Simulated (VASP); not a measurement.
# LaPd3 (Pm-3m) in VASP: a series of runs, part 2 of 2

VASP 6.6.1. Earlier steps stand in the parts before.

## (4) Single point, r2SCAN

This run uses another cell than the first one, of 18.93 Å³/atom, 1.020 times its volume.

POSCAR

```
LaPd3
1.0
    4.2309708100      0.0000000000      0.0000000000
    0.0000000000      4.2309708100      0.0000000000
    0.0000000000      0.0000000000      4.2309708100
La Pd
1 3
Direct
    0.0000000000      0.0000000000      0.0000000000
    0.0000000000      0.5000000000      0.5000000000
    0.5000000000      0.0000000000      0.5000000000
    0.5000000000      0.5000000000      0.0000000000
```

INCAR.step1

```
PREC = Accurate ; ENCUT = 520
ISMEAR = -1 ; SIGMA = 0.1
LREAL = False ; LASPH = True
NELM = 80 ; NBANDS = 28
GGA = PE ; ALGO = Normal
EDIFF = 1E-4 ; LWAVE = True
LCHARG = False
```

INCAR.step2

```
PREC = Accurate ; ENCUT = 520
EDIFF = 1E-6 ; ISMEAR = -1
SIGMA = 0.1 ; LREAL = False
LASPH = True ; NELM = 80
ALGO = Normal ; ISIF = 2
LWAVE = False ; LCHARG = False
METAGGA = R2SCAN ; LMIXTAU = True
NBANDS = 28 ; ISTART = 1
```

KPOINTS

```
Automatic mesh
0
Gamma
  8 8 8
```

Potentials or basis: VASP PAW PBE potentials, release 64 (La, Pd).

Launch:

```
$ cat potpaw_PBE.64/La/POTCAR potpaw_PBE.64/Pd/POTCAR > POTCAR
$ cp INCAR.step1 INCAR
$ mpirun -np 1 vasp_std > vasp.out
$ cp INCAR.step2 INCAR
$ mpirun -np 1 vasp_std > vasp.out
```

OUTCAR:

```text
PREC = Accurate
   ENCUT = 520
   EDIFF = 1E-6
   ISMEAR = -1
   LREAL = False
   LASPH = True
   NELM = 80
   ISIF = 2
   METAGGA = R2SCAN
   ISTART = 1

 ion  position               nearest neighbor table
   1  0.000  0.000  0.000-   2 2.99   3 2.99   4 2.99   2 2.99   3 2.99   2 2.99   4 2.99   2 2.99
                             3 2.99   4 2.99   3 2.99   4 2.99
   2  0.000  0.500  0.500-   1 2.99   3 2.99   4 2.99   1 2.99   4 2.99   1 2.99   3 2.99   1 2.99
                             3 2.99   4 2.99   4 2.99   3 2.99
   3  0.500  0.000  0.500-   1 2.99   2 2.99   4 2.99   1 2.99   4 2.99   2 2.99   4 2.99   4 2.99
                             1 2.99   2 2.99   1 2.99   2 2.99
   4  0.500  0.500  0.000-   1 2.99   2 2.99   3 2.99   2 2.99   3 2.99   1 2.99   3 2.99   3 2.99
                             1 2.99   2 2.99   2 2.99   1 2.99

  LATTYP: Found a simple cubic cell.
 ALAT       =     4.2309708100

  Lattice vectors:

 A1 = (   4.2309708100,   0.0000000000,   0.0000000000)
 A2 = (   0.0000000000,   4.2309708100,   0.0000000000)
 A3 = (   0.0000000000,   0.0000000000,   4.2309708100)

Analysis of symmetry for initial positions (statically):
=====================================================================
 Subroutine PRICEL returns:
 Original cell was already a primitive cell.

 Routine SETGRP: Setting up the symmetry group for a
 simple cubic supercell.

 Subroutine GETGRP returns: Found 48 space group operations
 (whereof 48 operations were pure point group operations)
 out of a pool of 48 trial point group operations.

The static configuration has the point symmetry O_h .

Analysis of symmetry for dynamics (positions and initial velocities):
=====================================================================
 Subroutine PRICEL returns:
 Original cell was already a primitive cell.

 Routine SETGRP: Setting up the symmetry group for a
 simple cubic supercell.

[... 121 lines left out ...]
   EMIN   =  10.00;   EMAX   =-10.00  energy-range for DOS
   EFERMI =   0.00;   METHOD = LEGACY
   ISMEAR =    -1;   SIGMA  =   0.10  broadening in eV -4-tet -1-fermi 0-gaus
   EFERMI_NEDOS =   21; number of points for ismear=-14 and -15
   IALGO  =     38    algorithm
   IMIX   =      4    mixing-type and parameters
     AMIX     =   0.40;   BMIX     =  1.00
     AMIX_MAG =   1.60;   BMIX_MAG =  1.00
  volume/ion in A,a.u.               =      18.93       127.78
  Fermi-wavevector in a.u.,A,eV,Ry     =   1.334226  2.521322 24.220536  1.780159
  Thomas-Fermi vector in A             =   2.463024
   LORBIT       =      0    0 simple, 1 ext, 2 COOP (PROOUT), +10 PAW based schemes
   METAGGA = R2SCAN    functional components
   LHFCALC =     F    Hartree Fock is set to
   AEXX    =    0.0000 exact exchange contribution
   IVDW    =     0    specifies the selected vdW correction
   LEPSILON=     F    determine dielectric tensor
   LRPA    =     F    only Hartree local field effects (RPA)
 non-spin polarized calculation
  energy-cutoff  :      520.00
  volume of cell :       75.74
 maximum number of plane-waves:      2064
 NGX is ok and might be reduce to    32
   NGX = 15   NGY = 15   NGZ = 15

 number of electron      40.9999988 magnetization

 Free energy of the ion-electron system (eV)
  ---------------------------------------------------
  ext. energy  EPLUGINS =         0.00000000
  ---------------------------------------------------
  free energy    TOTEN  =      -101.93438456 eV

  energy without entropy =     -101.90516577  energy(sigma->0) =     -101.91977517

 E-fermi :   9.3458     XC(G=0): -12.7628

 val. band max:        9.3093682364   @ k =   0.5000   0.5000   0.1250
 cond. band min:       9.3567609129   @ k =   0.5000   0.2500   0.2500
 fundamental gap:      0.0473926765
 Fermi energy:         9.3458248913

 k-point     1 :       0.0000    0.0000    0.0000
  band No.  band energies     occupation
      1     -23.6036      2.00000
      2      -6.9185      2.00000
      3      -6.9185      2.00000
      4      -6.9185      2.00000
      5       3.8273      2.00000
      6       4.4863      2.00000
[... 733 lines left out ...]
     27      12.8501      0.00000
     28      12.9697      0.00000

 [... further k-points ...]
[... 5 lines left out ...]
  --------------------------------------------------------------------------------------
  -------------------------------------------------------------------------------------
  Total       -1.0551254     -1.0551254     -1.0551254     -0.0000000     -0.0000000      0.0000000
  in kB      -22.3200206    -22.3200206    -22.3200206     -0.0000000     -0.0000000      0.0000000
  external PRESSURE =     -22.3200206 kB  Pullay stress =       0.0000000 kB

 VOLUME and BASIS-vectors are now :
 -----------------------------------------------------------------------------
  energy-cutoff  :      520.00
  volume of cell :       75.74
      direct lattice vectors                 reciprocal lattice vectors
     4.230970810  0.000000000  0.000000000     0.236352375  0.000000000  0.000000000
     0.000000000  4.230970810  0.000000000     0.000000000  0.236352375  0.000000000
     0.000000000  0.000000000  4.230970810     0.000000000  0.000000000  0.236352375

 POSITION                                       TOTAL-FORCE (eV/Angst)
 -----------------------------------------------------------------------------------
      0.00000      0.00000      0.00000         0.000000      0.000000      0.000000
      0.00000      2.11549      2.11549         0.000000      0.000000      0.000000
      2.11549      0.00000      2.11549         0.000000      0.000000      0.000000
      2.11549      2.11549      0.00000         0.000000      0.000000      0.000000
 -----------------------------------------------------------------------------------
    total drift:                                0.000000     -0.000000     -0.000000

  FREE ENERGIE OF THE ION-ELECTRON SYSTEM (eV)
  ---------------------------------------------------
  free  energy   TOTEN  =      -101.9343845605 eV

  energy  without entropy=     -101.9051657696  energy(sigma->0) =     -101.91977517
```

OUTCAR.step1:

```text
PREC = Accurate
   ENCUT = 520
   ISMEAR = -1
   LREAL = False
   LASPH = True
   NELM = 80
[... 976 lines left out ...]
      0.00000      2.11549      2.11549         0.000000      0.000000      0.000000
      2.11549      0.00000      2.11549         0.000000      0.000000      0.000000
      2.11549      2.11549      0.00000         0.000000      0.000000      0.000000
 -----------------------------------------------------------------------------------
    total drift:                                0.000000     -0.000000     -0.000000

  FREE ENERGIE OF THE ION-ELECTRON SYSTEM (eV)
  ---------------------------------------------------
  free  energy   TOTEN  =       -23.7575553272 eV

  energy  without entropy=      -23.7248425097  energy(sigma->0) =      -23.74119892
```

It took 78 s on 1 thread of Intel Xeon 6975P-C (Granite Rapids), shared host; peak memory 0.24 GiB.

Results:

| Item | Value |
| --- | --- |
| Free energy | -101.9344 eV |
| Pressure | -2.2 GPa |
| Band gap on the k mesh | none (metal or under the smearing width) |

Caveat: the PAW data sets were made with another functional, which shifts forces and pressure a little.
